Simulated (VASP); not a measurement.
# Si (I4_1/amd) in VASP: further runs

Si is run at these levels: PBE; tasks: single point.

All numbers are computed with VASP 6.6.1; they aren't measurements. Logs are shortened: lines on timing, memory, paths and dates and some standing lists are left out, and cuts for length are marked.

## (1) The cell of the first run

Symmetry: I4_1/amd, No. 141, tetragonal system. The conventional cell has a = 4.036 Å, b = 4.036 Å, c = 5.504 Å, α = 90.00°, β = 90.00°, γ = 90.00°. Si (site symmetry -4m2) has 4 Si at 2.44 Å within 3.2 Å.

## (2) Single point, PBE (22.42 Å³/atom)

File INCAR:

```
PREC = Accurate
ENCUT = 520
EDIFF = 1E-6
ISMEAR = 0
SIGMA = 0.05
LREAL = F
LASPH = T
NELM = 80
ALGO = Normal
ISIF = 2
LWAVE = F
LCHARG = T
GGA = PE
LELF = T
LVHAR = T
NBANDS = 11
```

File KPOINTS:

```
regular mesh
0
Gamma
  10 10 10
```

File POSCAR:

```
Si
1.0
    0.0000000000      2.8540074888      2.7521194215
    2.8540074888      0.0000000000      2.7521194215
    2.8540074888      2.8540074888      0.0000000000
Si
2
Direct
    0.5000000000      0.5000000000      0.5000000000
    0.7500000000      0.7500000000      0.7500000000
```

Potentials or basis: VASP PAW PBE potentials, release 64 (Si).

Started as:

```console
$ cat potpaw_PBE.64/Si/POTCAR > POTCAR
$ mpirun -np 1 vasp_std > vasp.out
```

OUTCAR:

```text
PREC = Accurate
   ENCUT = 520
   EDIFF = 1E-6
   ISMEAR = 0
   LREAL = F
   LASPH = T
   NELM = 80
   ISIF = 2
   GGA = PE

 ion  position               nearest neighbor table
   1  0.500  0.500  0.500-   2 2.44   2 2.44   2 2.44   2 2.44
   2  0.750  0.750  0.750-   1 2.44   1 2.44   1 2.44   1 2.44

  LATTYP: Found a body centered tetragonal cell.
 ALAT       =     4.0361760978
 C/A-ratio  =     1.3637261382

  Lattice vectors:

 A1 = (   0.0000000000,  -2.8540074888,  -2.7521194215)
 A2 = (   0.0000000000,   2.8540074888,  -2.7521194215)
 A3 = (   2.8540074888,   0.0000000000,   2.7521194215)

Analysis of symmetry for initial positions (statically):
=====================================================================
 Subroutine PRICEL returns:
 Original cell was already a primitive cell.

 Routine SETGRP: Setting up the symmetry group for a
 body centered tetragonal supercell.

 Subroutine GETGRP returns: Found 16 space group operations
 (whereof  8 operations were pure point group operations)
 out of a pool of 16 trial point group operations.

The static configuration has the point symmetry D_2d.
 The point group associated with its full space group is D_4h.

Analysis of symmetry for dynamics (positions and initial velocities):
=====================================================================
 Subroutine PRICEL returns:
 Original cell was already a primitive cell.

 Routine SETGRP: Setting up the symmetry group for a
 body centered tetragonal supercell.

 Subroutine GETGRP returns: Found 16 space group operations
 (whereof  8 operations were pure point group operations)
 out of a pool of 16 trial point group operations.

The dynamic configuration has the point symmetry D_2d.
 The point group associated with its full space group is D_4h.

 Subroutine INISYM returns: Found 16 space group operations
 (whereof  8 operations are pure point group operations),
 and found     1 'primitive' translations

----------------------------------------------------------------------------------------

                                     Primitive cell

  volume of cell :      44.8340

  direct lattice vectors                    reciprocal lattice vectors
     0.000000000  2.854007489  2.752119422    -0.175192252  0.175192252  0.181678163
     2.854007489  0.000000000  2.752119422     0.175192252 -0.175192252  0.181678163
     2.854007489  2.854007489  0.000000000     0.175192252  0.175192252 -0.181678163

  length of vectors
     3.964784995  3.964784995  4.036176098     0.307232168  0.307232168  0.307232168

  position of ions in fractional coordinates (direct lattice)
     0.500000000  0.500000000  0.500000000
     0.750000000  0.750000000  0.750000000

  ion indices of the primitive-cell ions
   primitive index   ion index
                 1           1
                 2           2

----------------------------------------------------------------------------------------

 KPOINTS: regular mesh

Automatic generation of k-mesh.
 Grid dimensions read from file:
 generate k-points for:   10   10   10

 Generating k-lattice:

  Cartesian coordinates                     Fractional coordinates (reciprocal lattice)
    -0.017519225  0.017519225  0.018167816     0.100000000  0.000000000  0.000000000
     0.017519225 -0.017519225  0.018167816     0.000000000  0.100000000  0.000000000
     0.017519225  0.017519225 -0.018167816     0.000000000  0.000000000  0.100000000

  Length of vectors
     0.030723217  0.030723217  0.030723217

  Shift w.r.t. Gamma in fractional coordinates (k-lattice)
     0.000000000  0.000000000  0.000000000

 Subroutine IBZKPT returns following result:
 ===========================================

 Found    102 irreducible k-points:

 Following reciprocal coordinates:
            Coordinates               Weight
  0.000000  0.000000  0.000000      1.000000
  0.100000  0.000000  0.000000      8.000000
  0.200000  0.000000  0.000000      8.000000
  0.300000  0.000000  0.000000      8.000000
  0.400000  0.000000  0.000000      8.000000
  0.500000  0.000000  0.000000      4.000000
[... 16 lines left out ...]
  0.300000  0.300000  0.000000      2.000000
  0.400000  0.300000  0.000000      8.000000
 [... further k-points ...]
   k-points           NKPTS =    102   k-points in BZ     NKDIM =    102   number of bands    NBANDS=     11
   number of dos      NEDOS =    301   number of ions     NIONS =      2
   total plane-waves  NPLWV =  27000
   dimension x,y,z NGX =    30 NGY =   30 NGZ =   30
   dimension x,y,z NGXF=    60 NGYF=   60 NGZF=   60
   ions per type =               2
   NGX,Y,Z   is equivalent  to a cutoff of  12.58, 12.58, 12.36 a.u.
   NGXF,Y,Z  is equivalent  to a cutoff of  25.16, 25.16, 24.71 a.u.
 SYSTEM =  unknown system
   PREC   = accura    normal or accurate (medium, high low for compatibility)
   ISTART =      0    job   : 0-new  1-cont  2-samecut
   ICHARG =      2    charge: 1-file 2-atom 10-const
   ISPIN  =      1    spin polarized calculation?
   LNONCOLLINEAR =      F non collinear calculations
   LSORBIT =      F    spin-orbit coupling
   LASPH  =      T    aspherical Exc in radial PAW
   ENCUT  =  520.0 eV  38.22 Ry    6.18 a.u.   7.37  7.37  7.50*2*pi/ulx,y,z
   NELM   =     80;   NELMIN=  2; NELMDL= -5     # of ELM steps
   EDIFF  = 0.1E-05   stopping-criterion for ELM
   LREAL  =      F    real-space projection
   EDIFFG = 0.1E-04   stopping-criterion for IOM
   NSW    =      0    number of steps for IOM
   IBRION =     -1    ionic relax: 0-MD 1-quasi-New 2-CG
   NFREE  =      0    steps in history (QN), initial steepest desc. (CG)
   ISIF   =      2    stress and relaxation
   ISYM   =      2    0-nonsym 1-usesym 2-fastsym
   POTIM  = 0.5000    time-step for ionic-motion
   TEBEG  =    0.0;   TEEND  =   0.0 temperature during run
   PSTRESS=    0.0 pullay stress
   NELECT =       8.0000    total number of electrons
   NUPDOWN=      -1.0000    fix difference up-down
   EMIN   =  10.00;   EMAX   =-10.00  energy-range for DOS
   EFERMI =   0.00;   METHOD = LEGACY
   ISMEAR =     0;   SIGMA  =   0.05  broadening in eV -4-tet -1-fermi 0-gaus
   EFERMI_NEDOS =   21; number of points for ismear=-14 and -15
   IALGO  =     38    algorithm
   IMIX   =      4    mixing-type and parameters
     AMIX     =   0.40;   BMIX     =  1.00
     AMIX_MAG =   1.60;   BMIX_MAG =  1.00
  volume/ion in A,a.u.               =      22.42       151.28
  Fermi-wavevector in a.u.,A,eV,Ry     =   0.921656  1.741678 11.557474  0.849450
  Thomas-Fermi vector in A             =   2.047097
   LORBIT       =      0    0 simple, 1 ext, 2 COOP (PROOUT), +10 PAW based schemes
   GGA     = PE    functional components
   LHFCALC =     F    Hartree Fock is set to
   AEXX    =    0.0000 exact exchange contribution
   IVDW    =     0    specifies the selected vdW correction
   LEPSILON=     F    determine dielectric tensor
   LRPA    =     F    only Hartree local field effects (RPA)
 non-spin polarized calculation
 Gauss-broadening in eV      SIGMA  =   0.05
  energy-cutoff  :      520.00
  volume of cell :       44.83
 maximum number of plane-waves:      1238
 NGX is ok and might be reduce to    30
   NGX = 15   NGY = 15   NGZ = 15

 number of electron       7.9999999 magnetization

 Free energy of the ion-electron system (eV)
  ---------------------------------------------------
  ext. energy  EPLUGINS =         0.00000000
  ---------------------------------------------------
  free energy    TOTEN  =       -10.74859595 eV

  energy without entropy =      -10.74859595  energy(sigma->0) =      -10.74859595

 E-fermi :   5.1004     XC(G=0):  -8.9736

 val. band max:        4.8974407022   @ k =   0.0000   0.0000   0.0000
 cond. band min:       5.2980426780   @ k =   0.4000   0.4000   0.0000
 fundamental gap:      0.4006019758
 Fermi energy:         5.1004115546

 k-point     1 :       0.0000    0.0000    0.0000
  band No.  band energies     occupation
      1      -6.4761      2.00000
      2       4.6647      2.00000
      3       4.6647      2.00000
      4       4.8974      2.00000
      5       6.8478      0.00000
      6       7.1642      0.00000
      7       7.3057      0.00000
      8       7.3057      0.00000
      9      12.0986      0.00000
     10      12.2721      0.00000
     11      12.6798      0.00000

 k-point     2 :       0.1000    0.0000    0.0000
  band No.  band energies     occupation
      1      -6.3574      2.00000
      2       3.5782      2.00000
      3       4.4804      2.00000
      4       4.6588      2.00000
      5       6.9115      0.00000
      6       7.4744      0.00000
      7       7.5597      0.00000
      8       8.1657      0.00000
      9      11.8209      0.00000
     10      12.3098      0.00000
     11      12.7677      0.00000

 k-point     3 :       0.2000    0.0000    0.0000
  band No.  band energies     occupation
      1      -6.0080      2.00000
      2       1.8395      2.00000
      3       4.1148      2.00000
      4       4.3287      2.00000
      5       6.5417      0.00000
      6       7.9887      0.00000
      7       7.9957      0.00000
      8       9.8965      0.00000
      9      11.6346      0.00000
     10      11.9175      0.00000
     11      13.5053      0.00000

 k-point     4 :       0.3000    0.0000    0.0000
  band No.  band energies     occupation
      1      -5.4555      2.00000
      2       0.2042      2.00000
      3       3.7830      2.00000
      4       4.0393      2.00000
      5       6.1793      0.00000
      6       8.1442      0.00000
      7       8.2909      0.00000
      8      11.5617      0.00000
      9      12.2259      0.00000
     10      12.2281      0.00000
     11      13.2948      0.00000
[... 239 lines left out ...]
 k-point    22 :      -0.2000    0.2000    0.0000
  band No.  band energies     occupation
      1      -5.2802      2.00000
      2       0.4332      2.00000
      3       2.2026      2.00000
      4       3.8138      2.00000
      5       7.1816      0.00000
      6       8.5949      0.00000
      7       9.0037      0.00000
      8      10.0935      0.00000
      9      10.8484      0.00000
     10      14.3808      0.00000
     11      14.7871      0.00000

 k-point    23 :       0.3000    0.3000    0.0000
  band No.  band energies     occupation
      1      -5.0192      2.00000
      2       0.5004      2.00000
      3       2.6112      2.00000
      4       2.6112      2.00000
      5       5.5346      0.00000
      6       7.2108      0.00000
      7      10.9720      0.00000
      8      10.9720      0.00000
      9      12.9394      0.00000
     10      13.7838      0.00000
     11      16.6349      0.00000

 k-point    24 :       0.4000    0.3000    0.0000
  band No.  band energies     occupation
      1      -4.4538      2.00000
      2      -0.4448      2.00000
      3       2.1156      2.00000
      4       2.4115      2.00000
      5       5.7156      0.00000
      6       6.9569      0.00000
      7      11.2049      0.00000
      8      11.3569      0.00000
      9      14.4644      0.00000
     10      14.7839      0.00000
     11      16.3028      0.00000

 [... further k-points ...]
[... 5 lines left out ...]
  --------------------------------------------------------------------------------------
  -------------------------------------------------------------------------------------
  Total       -2.1793568     -2.1793568     -1.2793439      0.0000000      0.0000000     -0.0000000
  in kB      -77.8809855    -77.8809855    -45.7183347      0.0000000      0.0000000     -0.0000000
  external PRESSURE =     -67.1601019 kB  Pullay stress =       0.0000000 kB

 VOLUME and BASIS-vectors are now :
 -----------------------------------------------------------------------------
  energy-cutoff  :      520.00
  volume of cell :       44.83
      direct lattice vectors                 reciprocal lattice vectors
     0.000000000  2.854007489  2.752119422    -0.175192252  0.175192252  0.181678163
     2.854007489  0.000000000  2.752119422     0.175192252 -0.175192252  0.181678163
     2.854007489  2.854007489  0.000000000     0.175192252  0.175192252 -0.181678163

 POSITION                                       TOTAL-FORCE (eV/Angst)
 -----------------------------------------------------------------------------------
      2.85401      2.85401      2.75212         0.000000      0.000000     -0.000000
      4.28101      4.28101      4.12818        -0.000000     -0.000000      0.000000
 -----------------------------------------------------------------------------------
    total drift:                                0.000000     -0.000000     -0.000000

  FREE ENERGIE OF THE ION-ELECTRON SYSTEM (eV)
  ---------------------------------------------------
  free  energy   TOTEN  =       -10.7485959535 eV

  energy  without entropy=      -10.7485959535  energy(sigma->0) =      -10.74859595
```

It took 24 s on 1 thread of AMD EPYC 9R45 (Zen 5), shared host; peak memory 0.15 GiB.

What came out:

| Quantity | Value |
| --- | --- |
| Free energy | -10.7486 eV |
| Pressure | -6.7 GPa |
| Band gap on the k mesh | 0.40 eV (least direct gap 1.95 eV) |

Stress tensor (GPa, compression positive):
```
-7.79  0.00  0.00
 0.00 -7.79  0.00
 0.00  0.00 -4.57
```

Levels at points of the mesh, in eV from the valence-band top:
| k point | band 1 | band 2 | band 3 | band 4 | band 5 | band 6 | band 7 | band 8 | band 9 |
| --- | --- | --- | --- | --- | --- | --- | --- | --- | --- |
| (0.00, 0.00, 0.00) | -11.37 | -0.23 | -0.23 | 0.00 | 1.95 | 2.27 | 2.41 | 2.41 | 7.20 |
| (0.50, 0.00, 0.00) | -9.31 | -6.63 | -1.40 | -1.10 | 0.96 | 3.10 | 3.37 | 7.42 | 9.87 |
| (0.50, 0.50, 0.00) | -7.51 | -7.51 | -2.88 | -2.88 | 0.58 | 0.58 | 9.00 | 9.00 | 10.54 |
| (0.50, 0.00, 0.50) | -7.69 | -7.69 | -2.63 | -2.63 | 0.85 | 0.85 | 8.90 | 8.90 | 10.53 |

Caveat: the cell stands under tension. A k mesh can miss the band edges.

(Continued in part 2 of 2.)
